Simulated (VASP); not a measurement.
# InBi: the relaxed cell at several levels

Which functional gives the lattice of InBi as experiment finds it, and is a dearer one worth its cost? The levels: PBEsol, LDA, PBE, r2SCAN and PBEsol + D3(BJ). LASPH is on for some levels and off for others; the table marks which. The start is a cell from a database of measured crystal structures.

Main program and level: VASP 6.6.1; PBEsol; plane waves and PAW (In_d, Bi_d), in the first sound run; inputs show where later runs differ.

The experiments to compare with:

“Magnetotransport Properties and Fermi Surface Topology of Nodal line Semimetal InBi” (2022, arxiv:2210.16527) reports for InBi, tetragonal P4/nmm, by powder XRD refinement (powder from Bridgman-grown crystal): lattice constant a 5.01 ± 0.02 Å [a and b printed with different precision (5.01(2) vs 5.012(2)) for a tetragonal cell …].

The database entry behind the starting cell differs from later determinations by our own check (an axis about 1.2 % long against later determinations), so it need not match the best structure at ambient conditions.

## (1) The starting structure

Before any relaxation, the start is as follows. Symmetry: P4/nmm, No. 129, tetragonal system. Conventional cell: a = 4.972 Å, b = 4.972 Å, c = 4.830 Å, α = 90.00°, β = 90.00°, γ = 90.00°. Nearest to In lie 4 Bi at 3.11 Å. Nearest to Bi lie 4 In at 3.11 Å. Farther neighbours are not listed.

## (2) Relaxation with PBEsol

Properties are meant for the cell that this level of theory prefers, so cell and atoms are relaxed first (ISIF = 3) until forces and stress are small; EDIFFG sets the threshold. PBEsol restores the gradient expansion of exchange and is tuned for the cells of solids.

The input, INCAR:

```
SYSTEM = InBi
PREC = Accurate
ENCUT = 520
EDIFF = 1E-06
NELM = 100
ISMEAR = -1
SIGMA = 0.05
LREAL = .FALSE.
ALGO = Normal
GGA = PS
NBANDS = 34
LORBIT = 11
LWAVE = .FALSE.
LCHARG = .FALSE.
KPAR = 2
IBRION = 2
NSW = 60
ISIF = 3
EDIFFG = -0.01
```

The input, POSCAR:

```
InBi
1.0
    4.9720000000      0.0000000000      0.0000000000
    0.0000000000      4.9720000000      0.0000000000
    0.0000000000      0.0000000000      4.8300000000
In Bi
2 2
Direct
    0.0000000000      0.0000000000      0.0000000000
    0.5000000000      0.5000000000      0.0000000000
    0.0000000000      0.5000000000      0.3855000000
    0.5000000000      0.0000000000      0.6145000000
```

The input, KPOINTS:

```
Automatic mesh
0
Gamma
5 5 5
0 0 0
```

Potentials, in the order of the species: In_d and Bi_d (PBE family, release 64).

On the command line:

```
mpirun -np 2 vasp_std
```

What it wrote:

```text
[banner, memory and clock lines left out]
running    2 mpi-ranks, on    1 nodes
 distrk:  each k-point on    1 cores,    2 groups
 distr:  one band on    1 cores,    1 groups

 POSCAR found type information on POSCAR InBi
 POSCAR found :  2 types and       4 ions
|                                                                             |
|               ----> ADVICE to this user running VASP <----                  |
|                                                                             |
|     You enforced a specific xc type in the INCAR file but a different       |
|     [... a line on the potential file left out ...]
|     I HOPE YOU KNOW WHAT YOU ARE DOING!                                     |
|                                                                             |

 LDA part: xc-table for (Slater+PW92), standard interpolation
 POSCAR, INCAR and KPOINTS ok, starting setup
 FFT: planning ... GRIDC
 FFT: planning ... GRID_SOFT
 FFT: planning ... GRID
 WAVECAR not read
 entering main loop
       N       E                     dE             d eps       ncg     rms          rms(c)
DAV:   1     0.605948306473E+03    0.60595E+03   -0.28446E+04  1224   0.215E+03
DAV:   2     0.521894148931E+02   -0.55376E+03   -0.54817E+03  1232   0.540E+02
DAV:   3    -0.118071511498E+02   -0.63997E+02   -0.63503E+02  1410   0.209E+02
DAV:   4    -0.146362240523E+02   -0.28291E+01   -0.28232E+01  1434   0.473E+01
DAV:   5    -0.147978792165E+02   -0.16166E+00   -0.16164E+00  2020   0.958E+00    0.332E+00
DAV:   6    -0.147147770542E+02    0.83102E-01   -0.17253E-01  1488   0.526E+00    0.171E+00
DAV:   7    -0.146968934303E+02    0.17884E-01   -0.69722E-02  1612   0.277E+00    0.371E-01
DAV:   8    -0.146961665063E+02    0.72692E-03   -0.77036E-03  1692   0.919E-01    0.121E-01
DAV:   9    -0.146961602988E+02    0.62075E-05   -0.46151E-04  1890   0.176E-01    0.376E-02
DAV:  10    -0.146961566617E+02    0.36370E-05   -0.33833E-05  1590   0.563E-02    0.103E-02
DAV:  11    -0.146961559442E+02    0.71748E-06   -0.27068E-06  1028   0.123E-02
   1 F= -.14696156E+02 E0= -.14692465E+02  d E =-.146962E+02
 curvature:   0.00 expect dE= 0.000E+00 dE for cont linesearch  0.000E+00
 trial: gam= 0.00000 g(F)=  0.568E-02 g(S)=  0.139E-01 ort = 0.000E+00 (trialstep = 0.100E+01)
 search vector abs. value=  0.196E-01
 bond charge predicted
       N       E                     dE             d eps       ncg     rms          rms(c)
DAV:   1    -0.149579599906E+02   -0.26180E+00   -0.91572E+00  1484   0.349E+01    0.285E+00
DAV:   2    -0.147473642848E+02    0.21060E+00   -0.63976E-01  1500   0.103E+01    0.113E+00
DAV:   3    -0.147091728932E+02    0.38191E-01   -0.15504E-01  1658   0.487E+00    0.303E-01
DAV:   4    -0.147084575881E+02    0.71531E-03   -0.80273E-03  1404   0.743E-01    0.105E-01
DAV:   5    -0.147085129184E+02   -0.55330E-04   -0.90026E-04  1724   0.215E-01    0.684E-02
DAV:   6    -0.147085588327E+02   -0.45914E-04   -0.11133E-04  1540   0.933E-02    0.107E-02
DAV:   7    -0.147085602176E+02   -0.13849E-05   -0.10641E-05  1446   0.346E-02    0.566E-03
DAV:   8    -0.147085599387E+02    0.27895E-06   -0.82774E-07   684   0.962E-03
   2 F= -.14708560E+02 E0= -.14705198E+02  d E =-.124040E-01
[... from here on, the cycles between the ionic steps are left out ...]
   3 F= -.14709482E+02 E0= -.14706233E+02  d E =-.133257E-01
   4 F= -.14718753E+02 E0= -.14715664E+02  d E =-.927108E-02
   5 F= -.14721472E+02 E0= -.14718516E+02  d E =-.119907E-01
   6 F= -.14723095E+02 E0= -.14719981E+02  d E =-.162288E-02
   7 F= -.14724514E+02 E0= -.14721149E+02  d E =-.304174E-02
   8 F= -.14724581E+02 E0= -.14720765E+02  d E =-.310828E-02
   9 F= -.14725022E+02 E0= -.14721449E+02  d E =-.354946E-02
  10 F= -.14725702E+02 E0= -.14722045E+02  d E =-.680540E-03
  11 F= -.14725723E+02 E0= -.14722078E+02  d E =-.701580E-03
  12 F= -.14725900E+02 E0= -.14722245E+02  d E =-.176042E-03
 trial-energy change:   -0.000176  1 .order   -0.000179   -0.000220   -0.000138
 step:   3.1903(harm=  3.1903)  dis= 0.00880  next Energy=   -14.726020 (dE=-0.296E-03)
 bond charge predicted
       N       E                     dE             d eps       ncg     rms          rms(c)
DAV:   1    -0.147246924823E+02    0.12064E-02   -0.43400E-01  1438   0.318E+00    0.930E-02
DAV:   2    -0.147261602788E+02   -0.14678E-02   -0.16831E-02  1696   0.920E-01    0.613E-02
DAV:   3    -0.147260738809E+02    0.86398E-04   -0.30984E-04  1714   0.169E-01    0.333E-02
DAV:   4    -0.147260440617E+02    0.29819E-04   -0.14150E-04  1574   0.127E-01    0.574E-03
DAV:   5    -0.147260453408E+02   -0.12791E-05   -0.51149E-06  1184   0.185E-02    0.333E-03
DAV:   6    -0.147260459633E+02   -0.62253E-06   -0.56566E-07   640   0.761E-03
  13 F= -.14726046E+02 E0= -.14722378E+02  d E =-.322492E-03
 curvature:  -2.74 expect dE=-0.326E-04 dE for cont linesearch -0.285E-05
 trial: gam=-0.14146 g(F)=  0.181E-05 g(S)=  0.101E-04 ort = 0.182E-04 (trialstep = 0.158E+01)
 search vector abs. value=  0.131E-04
 reached required accuracy - stopping structural energy minimisation
```

Wall time 1.7 min (2 MPI ranks of Intel Xeon 6975P-C (Granite Rapids), shared host); peak memory 0.51 GiB.

Lines that name or quote the potential files are left out of all logs, and their timing lines are given in words.

From OUTCAR (step 2):

```text
ion  position               nearest neighbor table
   1  0.000  0.000  0.000-   3 3.11   4 3.11   3 3.11   4 3.11   2 3.52   2 3.52   2 3.52   2 3.52
                             4 3.87   4 3.87   3 3.87   3 3.87
   2  0.500  0.500  0.000-   3 3.11   4 3.11   4 3.11   3 3.11   1 3.52   1 3.52   1 3.52   1 3.52
                             4 3.87   4 3.87   3 3.87   3 3.87
   3  0.000  0.500  0.386-   1 3.11   2 3.11   1 3.11   2 3.11   4 3.69   4 3.69   4 3.69   4 3.69
                             2 3.87   1 3.87   2 3.87   1 3.87
   4  0.500  0.000  0.614-   1 3.11   2 3.11   2 3.11   1 3.11   3 3.69   3 3.69   3 3.69   3 3.69
                             1 3.87   2 3.87   1 3.87   2 3.87

  LATTYP: Found a simple tetragonal cell.
 ALAT       =     4.9720000000
 C/A-ratio  =     0.9714400644

 Subroutine GETGRP returns: Found 16 space group operations
 (whereof  8 operations were pure point group operations)

The static configuration has the point symmetry D_2d.
 The point group associated with its full space group is D_4h.

 Found     18 irreducible k-points:

   k-points           NKPTS =     18   k-points in BZ     NKDIM =     18   number of bands    NBANDS=     34

   dimension x,y,z NGX =    40 NGY =   40 NGZ =   36
   dimension x,y,z NGXF=    80 NGYF=   80 NGZF=   72

   ENCUT  =  520.0 eV  38.22 Ry    6.18 a.u.   9.24  9.24  8.98*2*pi/ulx,y,z

   NELECT =      56.0000    total number of electrons

 k-points in reciprocal lattice and weights: Automatic mesh
   0.00000000  0.00000000  0.00000000       0.008
   0.20000000  0.00000000  0.00000000       0.032
   0.40000000  0.00000000  0.00000000       0.032
   0.20000000  0.20000000  0.00000000       0.032
   0.40000000  0.20000000  0.00000000       0.064
   0.40000000  0.40000000  0.00000000       0.032
   0.00000000  0.00000000  0.20000000       0.016
   0.20000000  0.00000000  0.20000000       0.064
   0.40000000  0.00000000  0.20000000       0.064
[...]
0.40000000  0.20000000  0.40000000       0.128
   0.40000000  0.40000000  0.40000000       0.064

 average (electrostatic) potential at core
       1 -93.6784       2 -93.6784       3-103.2500       4-103.2500

 E-fermi :   7.0687

 k-point     1 :       0.0000    0.0000    0.0000
  band No.  band energies     occupation
    ...
     23       2.7109      2.00000
     24       3.7727      2.00000
     25       3.7727      2.00000
     26       4.5477      2.00000
     27       4.9239      2.00000
     28       8.0420      0.00000
     29       8.4310      0.00000
     30       8.4310      0.00000
     31      10.4022      0.00000
     32      10.4022      0.00000
    ...

 k-point     2 :       0.2000    0.0000    0.0000
  band No.  band energies     occupation
    ...
     24       2.7936      2.00000
     25       4.0648      2.00000
     26       5.0007      2.00000
     27       6.4824      1.99998
     28       6.6663      1.99936
     29       7.6327      0.00003
     30       9.1815      0.00000
     31       9.3375      0.00000
     32      10.2508      0.00000
     33      10.6681      0.00000
    ...

 k-point     3 :       0.4000    0.0000    0.0000
  band No.  band energies     occupation
    ...
     24       2.7005      2.00000
     25       4.9055      2.00000
     26       5.2483      2.00000
     27       5.6140      2.00000
     28       6.1840      2.00000
     29       8.3731      0.00000
     30       8.7562      0.00000
     31       9.0970      0.00000
     32      10.4358      0.00000
     33      11.4237      0.00000
    ...

  Total        0.0113156      0.0113156      0.0241298      0.0000000     -0.0000000      0.0000000
  in kB        0.1563022      0.1563022      0.3333044      0.0000000     -0.0000000      0.0000000
  external PRESSURE =       0.2153029 kB  Pullay stress =       0.0000000 kB

  energy-cutoff  :      520.00
  volume of cell :      115.99
      direct lattice vectors                 reciprocal lattice vectors
     4.915585064  0.000000000  0.000000000     0.203434583 -0.000000000  0.000000000
    -0.000000000  4.915585064  0.000000000     0.000000000  0.203434583  0.000000000
    -0.000000000 -0.000000000  4.800350964     0.000000000 -0.000000000  0.208318102

 POSITION                                       TOTAL-FORCE (eV/Angst)
 -----------------------------------------------------------------------------------
      0.00000      0.00000      0.00000         0.000000      0.000000      0.000000
      2.45779      2.45779      0.00000        -0.000000     -0.000000      0.000000
     -0.00000      2.45779      1.93610        -0.000000     -0.000000      0.004326
      2.45779     -0.00000      2.86425         0.000000      0.000000     -0.004326
 -----------------------------------------------------------------------------------
    total drift:                               -0.000000     -0.000000     -0.000000

  FREE ENERGIE OF THE ION-ELECTRON SYSTEM (eV)
  ---------------------------------------------------
  free  energy   TOTEN  =       -14.7260459633 eV

  energy  without entropy=      -14.7187096653  energy(sigma->0) =      -14.72237781

 reached required accuracy - stopping structural energy minimisation

 total charge
# of ion       s       p       d       tot
------------------------------------------
    1        0.987   0.505   9.856  11.348
    2        0.987   0.505   9.856  11.348
    3        1.534   1.339   9.916  12.788
    4        1.534   1.339   9.916  12.788
--------------------------------------------------
tot          5.041   3.688  39.542  48.272

[... 3 further parts left out ...]
```

The k-mesh is coarse for a metal. The PAW data sets were made with PBE, which is usual practice but a small mismatch for other functionals. The run keeps the 16 symmetry operations of its start, so it cannot find a distortion of lower symmetry.

Relaxation path:

```
step  energy less that of the first step (eV)  largest force (eV/Å)  pressure (GPa)  volume (Å³)
   1                                   0.0000                0.2426           -0.71       119.40
   2                                  -0.0124                0.2491            0.17       117.12
   3                                  -0.0133                0.2516            0.53       116.23
   4                                  -0.0226                0.1445            0.25       116.48
   5                                  -0.0253                0.0556            0.01       116.70
   6                                  -0.0269                0.0460           -0.06       116.76
   7                                  -0.0284                0.0338           -0.17       116.83
   8                                  -0.0284                0.0105           -0.39       116.97
   9                                  -0.0289                0.0259           -0.25       116.89
  10                                  -0.0295                0.0350            0.08       116.00
  11                                  -0.0296                0.0356            0.04       116.13
  12                                  -0.0297                0.0218            0.01       116.08
  13                                  -0.0299                0.0043            0.02       115.99
```

```
conventional cell, symmetrised  before  after  change
                         a (Å)   4.972  4.916  -1.1 %
                         b (Å)   4.972  4.916  -1.1 %
                         c (Å)   4.830  4.800  -0.6 %
              volume (Å³/atom)   29.85  29.00  -2.9 %
```

The atoms that moved most (Å, as changes of fractional coordinates times the final cell):

```
atom     dx     dy      dz  length
 Bi4  0.000  0.000  -0.086   0.086
 Bi3  0.000  0.000   0.086   0.086
```

The relaxed structure:

```cif
data_structure
_symmetry_space_group_name_H-M 'P 1'
_symmetry_Int_Tables_number 1
_cell_length_a 4.9156
_cell_length_b 4.9156
_cell_length_c 4.8004
_cell_angle_alpha 90.000
_cell_angle_beta 90.000
_cell_angle_gamma 90.000
_cell_volume 115.99
loop_
_atom_site_label
_atom_site_type_symbol
_atom_site_fract_x
_atom_site_fract_y
_atom_site_fract_z
_atom_site_occupancy
In1 In 0.00000 0.00000 0.00000 1
In2 In 0.50000 0.50000 0.00000 1
Bi3 Bi 0.00000 0.50000 0.40332 1
Bi4 Bi 0.50000 0.00000 0.59668 1
```

Numbers from this step:

| Property | Result |
| --- | --- |
| electrons | 56 |
| bands | 34 |
| irreducible k-points | 18 |
| symmetry operations | 16 |
| free energy (TOTEN) | -14.73 eV |
| energy at zero smearing | -14.72 eV |
| Fermi energy | 7.069 eV |
| pressure | 0.02153 GPa |
| metallic | yes |
| SCF cycles over all ionic steps | 90 |

It ends with a largest force of 0.004 eV/Å and a pressure of 0.02 GPa. The volume lies -2.9 % from that of the database's start, which holds the thermal and zero-point expansion of its experiment. The conventional cell has a = 4.916 and c = 4.800 Å.

(Part 1 of 3 ends here.)

[Lines on the potential files, build, host, timing and source positions are cut from VASP's logs without a mark.]

[Logs are printed without paths, hosts, clocks, repeated set-up lines and the standing remarks that a program may print on its own settings, such as how far it seeks lower states.]

[Hosts, paths, dates, database ids (printed as entryN), source tags and the programs' standing remarks are cut or masked in the printed files.]

[A measured line is paired with the nearest computed mode of its activity, which favours agreement.]

[In band tables of VASP the shares of atoms and orbitals are scaled to a sum of 1 inside the atoms' spheres.]
